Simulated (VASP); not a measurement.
# ScPt3 (Pm-3m) in VASP: further runs

Runs on ScPt3. Level: r2SCAN. Tasks: single point.

Program: VASP 6.6.1. These are calculated values, not measurements. Logs are shortened: lines on timing, memory, paths and dates and some standing lists are left out, and cuts for length are marked.

## (1) The cell of the first run

Symmetry: Pm-3m, No. 221, cubic system. The conventional cell has a = 3.953 Å, b = 3.953 Å, c = 3.953 Å, α = 90.00°, β = 90.00°, γ = 90.00°. Within 3.7 Å of Sc (site symmetry m-3m) lie 12 Pt at 2.80 Å. Pt (site symmetry 4/mmm) has 4 Sc at 2.80 Å and 8 Pt at 2.80 Å within 3.7 Å.

## (2) Single point, r2SCAN

The input, POSCAR:

```
ScPt3
1.0
    3.9531450600      0.0000000000      0.0000000000
    0.0000000000      3.9531450600      0.0000000000
    0.0000000000      0.0000000000      3.9531450600
Sc Pt
1 3
Direct
    0.0000000000      0.0000000000      0.0000000000
    0.0000000000      0.5000000000      0.5000000000
    0.5000000000      0.0000000000      0.5000000000
    0.5000000000      0.5000000000      0.0000000000
```

The input, INCAR.step1:

```
SYSTEM = ScPt3
  PREC = Accurate
  ENCUT = 520
  ISMEAR = -1
  SIGMA = 0.1
  LREAL = .FALSE.
  LASPH = .TRUE.
  NELM = 100
  NBANDS = 28
  GGA = PE
  ALGO = Normal
  EDIFF = 1E-4
  LWAVE = .TRUE.
  LCHARG = .FALSE.
```

The input, INCAR.step2:

```
SYSTEM = ScPt3
  PREC = Accurate
  ENCUT = 520
  EDIFF = 1E-6
  ISMEAR = -1
  SIGMA = 0.1
  LREAL = .FALSE.
  LASPH = .TRUE.
  NELM = 100
  ALGO = Normal
  ISIF = 2
  LWAVE = .FALSE.
  LCHARG = .TRUE.
  METAGGA = R2SCAN
  LMIXTAU = .TRUE.
  LELF = .TRUE.
  LVHAR = .TRUE.
  NBANDS = 28
  ISTART = 1
```

The input, KPOINTS:

```
Automatic mesh
0
G
  9 9 9
  0 0 0
```

Potentials or basis: VASP PAW PBE potentials, release 64 (Sc_sv, Pt).

Launch:

```console
cat potpaw_PBE.64/Sc_sv/POTCAR potpaw_PBE.64/Pt/POTCAR > POTCAR
cp INCAR.step1 INCAR
mpirun -np 1 vasp_std > vasp.out
cp INCAR.step2 INCAR
mpirun -np 1 vasp_std > vasp.out
```

OUTCAR:

```text
SYSTEM = ScPt3
   PREC = Accurate
   ENCUT = 520
   EDIFF = 1E-6
   ISMEAR = -1
   LREAL = .FALSE.
   LASPH = .TRUE.
   NELM = 100
   ISIF = 2
   METAGGA = R2SCAN
   ISTART = 1

 ion  position               nearest neighbor table
   1  0.000  0.000  0.000-   2 2.80   3 2.80   4 2.80   2 2.80   3 2.80   2 2.80   4 2.80   2 2.80
                             3 2.80   4 2.80   3 2.80   4 2.80
   2  0.000  0.500  0.500-   1 2.80   3 2.80   4 2.80   1 2.80   4 2.80   1 2.80   3 2.80   1 2.80
                             3 2.80   4 2.80   4 2.80   3 2.80
   3  0.500  0.000  0.500-   1 2.80   2 2.80   4 2.80   1 2.80   4 2.80   2 2.80   4 2.80   4 2.80
                             1 2.80   2 2.80   1 2.80   2 2.80
   4  0.500  0.500  0.000-   1 2.80   2 2.80   3 2.80   2 2.80   3 2.80   1 2.80   3 2.80   3 2.80
                             1 2.80   2 2.80   2 2.80   1 2.80

  LATTYP: Found a simple cubic cell.
 ALAT       =     3.9531450600

  Lattice vectors:

 A1 = (   3.9531450600,   0.0000000000,   0.0000000000)
 A2 = (   0.0000000000,   3.9531450600,   0.0000000000)
 A3 = (   0.0000000000,   0.0000000000,   3.9531450600)

Analysis of symmetry for initial positions (statically):
=====================================================================
 Subroutine PRICEL returns:
 Original cell was already a primitive cell.

 Routine SETGRP: Setting up the symmetry group for a
 simple cubic supercell.

 Subroutine GETGRP returns: Found 48 space group operations
 (whereof 48 operations were pure point group operations)
 out of a pool of 48 trial point group operations.

The static configuration has the point symmetry O_h .

Analysis of symmetry for dynamics (positions and initial velocities):
=====================================================================
 Subroutine PRICEL returns:
 Original cell was already a primitive cell.

 Routine SETGRP: Setting up the symmetry group for a
 simple cubic supercell.

 Subroutine GETGRP returns: Found 48 space group operations
 (whereof 48 operations were pure point group operations)
 out of a pool of 48 trial point group operations.

The dynamic configuration has the point symmetry O_h .

 Subroutine INISYM returns: Found 48 space group operations
 (whereof 48 operations are pure point group operations),
 and found     1 'primitive' translations

----------------------------------------------------------------------------------------

                                     Primitive cell

  volume of cell :      61.7772

  direct lattice vectors                    reciprocal lattice vectors
     3.953145060  0.000000000  0.000000000     0.252963143  0.000000000  0.000000000
     0.000000000  3.953145060  0.000000000     0.000000000  0.252963143  0.000000000
     0.000000000  0.000000000  3.953145060     0.000000000  0.000000000  0.252963143

  length of vectors
     3.953145060  3.953145060  3.953145060     0.252963143  0.252963143  0.252963143

  position of ions in fractional coordinates (direct lattice)
     0.000000000  0.000000000  0.000000000
     0.000000000  0.500000000  0.500000000
     0.500000000  0.000000000  0.500000000
     0.500000000  0.500000000  0.000000000

  ion indices of the primitive-cell ions
   primitive index   ion index
                 1           1
                 2           2
                 3           3
                 4           4

----------------------------------------------------------------------------------------

 KPOINTS: Automatic mesh

Automatic generation of k-mesh.
 Grid dimensions read from file:
 generate k-points for:    9    9    9

 Generating k-lattice:

  Cartesian coordinates                     Fractional coordinates (reciprocal lattice)
     0.028107016  0.000000000  0.000000000     0.111111111  0.000000000  0.000000000
     0.000000000  0.028107016  0.000000000     0.000000000  0.111111111  0.000000000
     0.000000000  0.000000000  0.028107016     0.000000000  0.000000000  0.111111111

  Length of vectors
     0.028107016  0.028107016  0.028107016

  Shift w.r.t. Gamma in fractional coordinates (k-lattice)
     0.000000000  0.000000000  0.000000000

 Subroutine IBZKPT returns following result:
 ===========================================

 Found     35 irreducible k-points:

 Following reciprocal coordinates:
            Coordinates               Weight
  0.000000  0.000000  0.000000      1.000000
  0.111111  0.000000  0.000000      6.000000
  0.222222  0.000000  0.000000      6.000000
  0.333333  0.000000  0.000000      6.000000
  0.444444  0.000000  0.000000      6.000000
  0.111111  0.111111  0.000000     12.000000
[... 16 lines left out ...]
  0.333333  0.333333  0.111111     24.000000
  0.444444  0.333333  0.111111     48.000000
 [... further k-points ...]
   k-points           NKPTS =     35   k-points in BZ     NKDIM =     35   number of bands    NBANDS=     28
   number of dos      NEDOS =    301   number of ions     NIONS =      4
   total plane-waves  NPLWV =  27000
   dimension x,y,z NGX =    30 NGY =   30 NGZ =   30
   dimension x,y,z NGXF=    60 NGYF=   60 NGZF=   60
   ions per type =               1   3
   NGX,Y,Z   is equivalent  to a cutoff of  12.62, 12.62, 12.62 a.u.
   NGXF,Y,Z  is equivalent  to a cutoff of  25.23, 25.23, 25.23 a.u.
 SYSTEM =  ScPt3
   PREC   = accura    normal or accurate (medium, high low for compatibility)
   ISTART =      1    job   : 0-new  1-cont  2-samecut
   ICHARG =      0    charge: 1-file 2-atom 10-const
   ISPIN  =      1    spin polarized calculation?
   LNONCOLLINEAR =      F non collinear calculations
   LSORBIT =      F    spin-orbit coupling
   LASPH  =      T    aspherical Exc in radial PAW
   ENCUT  =  520.0 eV  38.22 Ry    6.18 a.u.   7.35  7.35  7.35*2*pi/ulx,y,z
   NELM   =    100;   NELMIN=  2; NELMDL=  0     # of ELM steps
   EDIFF  = 0.1E-05   stopping-criterion for ELM
   LREAL  =      F    real-space projection
   EDIFFG = 0.1E-04   stopping-criterion for IOM
   NSW    =      0    number of steps for IOM
   IBRION =     -1    ionic relax: 0-MD 1-quasi-New 2-CG
   NFREE  =      0    steps in history (QN), initial steepest desc. (CG)
   ISIF   =      2    stress and relaxation
   ISYM   =      2    0-nonsym 1-usesym 2-fastsym
   POTIM  = 0.5000    time-step for ionic-motion
   TEBEG  =    0.0;   TEEND  =   0.0 temperature during run
   PSTRESS=    0.0 pullay stress
   NELECT =      41.0000    total number of electrons
   NUPDOWN=      -1.0000    fix difference up-down
   EMIN   =  10.00;   EMAX   =-10.00  energy-range for DOS
   EFERMI =   0.00;   METHOD = LEGACY
   ISMEAR =    -1;   SIGMA  =   0.10  broadening in eV -4-tet -1-fermi 0-gaus
   EFERMI_NEDOS =   21; number of points for ismear=-14 and -15
   IALGO  =     38    algorithm
   IMIX   =      4    mixing-type and parameters
     AMIX     =   0.40;   BMIX     =  1.00
     AMIX_MAG =   1.60;   BMIX_MAG =  1.00
  volume/ion in A,a.u.               =      15.44       104.22
  Fermi-wavevector in a.u.,A,eV,Ry     =   1.427995  2.698519 27.744590  2.039170
  Thomas-Fermi vector in A             =   2.548105
   LORBIT       =      0    0 simple, 1 ext, 2 COOP (PROOUT), +10 PAW based schemes
   METAGGA = R2SCAN    functional components
   LHFCALC =     F    Hartree Fock is set to
   AEXX    =    0.0000 exact exchange contribution
   IVDW    =     0    specifies the selected vdW correction
   LEPSILON=     F    determine dielectric tensor
   LRPA    =     F    only Hartree local field effects (RPA)
 non-spin polarized calculation
  energy-cutoff  :      520.00
  volume of cell :       61.78
 maximum number of plane-waves:      1743
 NGX is ok and might be reduce to    30
   NGX = 15   NGY = 15   NGZ = 15

 number of electron      41.0000010 magnetization

 Free energy of the ion-electron system (eV)
  ---------------------------------------------------
  ext. energy  EPLUGINS =         0.00000000
  ---------------------------------------------------
  free energy    TOTEN  =      -170.37161688 eV

  energy without entropy =     -170.29386905  energy(sigma->0) =     -170.33274297

 E-fermi :   9.6981     XC(G=0): -14.0778

 val. band max:        9.6831774321   @ k =   0.4444   0.1111   0.1111
 cond. band min:       9.7177110516   @ k =   0.3333   0.2222   0.2222
 fundamental gap:      0.0345336195
 Fermi energy:         9.6980883282

 k-point     1 :       0.0000    0.0000    0.0000
  band No.  band energies     occupation
      1     -41.4774      2.00000
      2     -19.1692      2.00000
      3     -19.1692      2.00000
      4     -19.1692      2.00000
      5       0.1685      2.00000
      6       3.0497      2.00000
[... 20 lines left out ...]
     27      14.3324      0.00000
     28      14.3324      0.00000

 k-point     2 :       0.1111    0.0000    0.0000
  band No.  band energies     occupation
      1     -41.4769      2.00000
      2     -19.1762      2.00000
      3     -19.1702      2.00000
      4     -19.1702      2.00000
      5       0.3361      2.00000
      6       3.1523      2.00000
[... 20 lines left out ...]
     27      14.6054      0.00000
     28      14.6054      0.00000

 k-point     3 :       0.2222    0.0000    0.0000
  band No.  band energies     occupation
      1     -41.4758      2.00000
      2     -19.1941      2.00000
      3     -19.1729      2.00000
      4     -19.1729      2.00000
      5       0.8201      2.00000
      6       3.4297      2.00000
[... 20 lines left out ...]
     27      15.5933      0.00000
     28      15.5933      0.00000

 k-point     4 :       0.3333    0.0000    0.0000
  band No.  band energies     occupation
      1     -41.4745      2.00000
      2     -19.2144      2.00000
      3     -19.1759      2.00000
      4     -19.1759      2.00000
      5       1.5442      2.00000
      6       3.6715      2.00000
[... 20 lines left out ...]
     27      16.9599      0.00000
     28      16.9599      0.00000

 k-point     5 :       0.4444    0.0000    0.0000
  band No.  band energies     occupation
      1     -41.4737      2.00000
      2     -19.2275      2.00000
      3     -19.1779      2.00000
      4     -19.1779      2.00000
      5       2.2591      2.00000
      6       3.7030      2.00000
[... 20 lines left out ...]
     27      17.0170      0.00000
     28      18.3506      0.00000

 k-point     6 :       0.1111    0.1111    0.0000
  band No.  band energies     occupation
      1     -41.4765      2.00000
      2     -19.1795      2.00000
      3     -19.1744      2.00000
      4     -19.1712      2.00000
      5       0.4996      2.00000
      6       3.2530      2.00000
[... 463 lines left out ...]
      5       2.1368      2.00000
      6       4.0177      2.00000
[... 20 lines left out ...]
     27      15.3885      0.00000
     28      16.9196      0.00000

 k-point    22 :       0.4444    0.2222    0.1111
  band No.  band energies     occupation
      1     -41.4729      2.00000
      2     -19.2195      2.00000
      3     -19.1936      2.00000
      4     -19.1826      2.00000
      5       2.7741      2.00000
      6       3.9058      2.00000
[... 20 lines left out ...]
     27      15.7468      0.00000
     28      16.6113      0.00000

 k-point    23 :       0.3333    0.3333    0.1111
  band No.  band energies     occupation
      1     -41.4728      2.00000
      2     -19.2110      2.00000
      3     -19.2010      2.00000
      4     -19.1838      2.00000
      5       2.6346      2.00000
      6       4.2023      2.00000
[... 20 lines left out ...]
     27      15.0760      0.00000
     28      16.0665      0.00000

 k-point    24 :       0.4444    0.3333    0.1111
  band No.  band energies     occupation
      1     -41.4724      2.00000
      2     -19.2144      2.00000
      3     -19.2036      2.00000
      4     -19.1851      2.00000
      5       3.1671      2.00000
      6       3.9408      2.00000
[... 20 lines left out ...]
     27      15.2073      0.00000
     28      15.5951      0.00000

 [... further k-points ...]

------------------------ aborting loop because EDIFF is reached ----------------------------------------

  FORCE on cell =-STRESS in cart. coord.  units (eV):
  Direction    XX          YY          ZZ          XY          YZ          ZX
  --------------------------------------------------------------------------------------
  -------------------------------------------------------------------------------------
  Total        2.1034708      2.1034708      2.1034708     -0.0000000     -0.0000000      0.0000000
  in kB       54.5530221     54.5530221     54.5530221     -0.0000000     -0.0000000      0.0000000
  external PRESSURE =      54.5530221 kB  Pullay stress =       0.0000000 kB

 VOLUME and BASIS-vectors are now :
 -----------------------------------------------------------------------------
  energy-cutoff  :      520.00
  volume of cell :       61.78
      direct lattice vectors                 reciprocal lattice vectors
     3.953145060  0.000000000  0.000000000     0.252963143  0.000000000  0.000000000
     0.000000000  3.953145060  0.000000000     0.000000000  0.252963143  0.000000000
     0.000000000  0.000000000  3.953145060     0.000000000  0.000000000  0.252963143

 POSITION                                       TOTAL-FORCE (eV/Angst)
 -----------------------------------------------------------------------------------
      0.00000      0.00000      0.00000         0.000000      0.000000      0.000000
      0.00000      1.97657      1.97657         0.000000      0.000000      0.000000
      1.97657      0.00000      1.97657         0.000000      0.000000      0.000000
      1.97657      1.97657      0.00000         0.000000      0.000000      0.000000
 -----------------------------------------------------------------------------------
    total drift:                                0.000000      0.000000     -0.000000

  FREE ENERGIE OF THE ION-ELECTRON SYSTEM (eV)
  ---------------------------------------------------
  free  energy   TOTEN  =      -170.3716168808 eV

  energy  without entropy=     -170.2938690545  energy(sigma->0) =     -170.33274297
```

Run time: 3.3 min. Hardware: 1 thread of Intel Xeon Platinum 8259CL at 2.50GHz (Skylake/Cascade Lake), shared host; peak memory 0.21 GiB.

Results:

* Free energy: -170.3716 eV
* Pressure: 5.5 GPa
* Band gap on the k mesh: zero (an odd number of electrons rules out a gap without spin polarisation)

Levels at points of the mesh, in eV from the Fermi level:
```tsv
k point	band 18	band 19	band 20	band 21	band 22	band 23
(0.00, 0.00, 0.00)	0.51	0.51	0.51	2.52	2.52	2.52
```

Caveat: the cell stands under pressure; the PAW data sets were made with another functional, which shifts forces and pressure a little; spin-orbit coupling is left out, which moves the levels of the heavy elements.

## (3) Single point, r2SCAN

This run uses another cell than the first one, of 15.76 Å³/atom.

The input, POSCAR:

```
ScPt3
1.0
    3.9798563146      0.0000000000      0.0000000000
    0.0000000000      3.9798563146      0.0000000000
    0.0000000000      0.0000000000      3.9798563146
Sc Pt
1 3
Direct
    0.0000000000      0.0000000000      0.0000000000
    0.0000000000      0.5000000000      0.5000000000
    0.5000000000      0.0000000000      0.5000000000
    0.5000000000      0.5000000000      0.0000000000
```

The input, INCAR.step1:

```
SYSTEM = ScPt3
PREC = Accurate
ENCUT = 520
ISMEAR = -1
SIGMA = 0.1
LREAL = .FALSE.
LASPH = .TRUE.
NELM = 80
NBANDS = 28
GGA = PE
ALGO = Normal
EDIFF = 1E-4
LWAVE = .TRUE.
LCHARG = .FALSE.
```

The input, INCAR.step2:

```
SYSTEM = ScPt3
PREC = Accurate
ENCUT = 520
EDIFF = 1E-6
ISMEAR = -1
SIGMA = 0.1
LREAL = .FALSE.
LASPH = .TRUE.
NELM = 80
ALGO = Normal
ISIF = 2
LWAVE = .FALSE.
LCHARG = .TRUE.
METAGGA = R2SCAN
LMIXTAU = .TRUE.
LELF = .TRUE.
LVHAR = .TRUE.
NBANDS = 28
ISTART = 1
```

The input, KPOINTS:

```
Automatic mesh
0
G
  8 8 8
  0 0 0
```

Potentials or basis: VASP PAW PBE potentials, release 64 (Sc_sv, Pt).

Launch:

```console
cat potpaw_PBE.64/Sc_sv/POTCAR potpaw_PBE.64/Pt/POTCAR > POTCAR
cp INCAR.step1 INCAR
mpirun -np 1 vasp_std > vasp.out
cp INCAR.step2 INCAR
mpirun -np 1 vasp_std > vasp.out
```

Run time: 3.6 min. Hardware: 1 thread of Intel Xeon Platinum 8259CL at 2.50GHz (Skylake/Cascade Lake), shared host; peak memory 0.21 GiB.

Results (log left out):

- Free energy: -170.3848 eV
- Pressure: 0.8 GPa
- Band gap on the k mesh: zero (an odd number of electrons rules out a gap without spin polarisation)

Levels at points of the mesh, in eV from the Fermi level:
```tsv
k point	band 18	band 19	band 20	band 21	band 22	band 23	band 24	band 25
(0.00, 0.00, 0.00)	0.50	0.50	0.50	2.52	2.52	2.52	3.48	3.48
(0.50, 0.00, 0.00)	-2.07	-2.06	-0.91	0.50	1.85	1.85	2.86	3.05
(0.50, 0.50, 0.00)	-2.53	-1.77	-1.66	-1.06	2.00	2.00	2.47	2.47
(0.50, 0.50, 0.50)	0.03	0.03	0.03	0.41	0.41	0.41	2.74	2.74
```

Caveat: the PAW data sets were made with another functional, which shifts forces and pressure a little; spin-orbit coupling is left out, which moves the levels of the heavy elements.

(Part 1 of 2 ends here.)
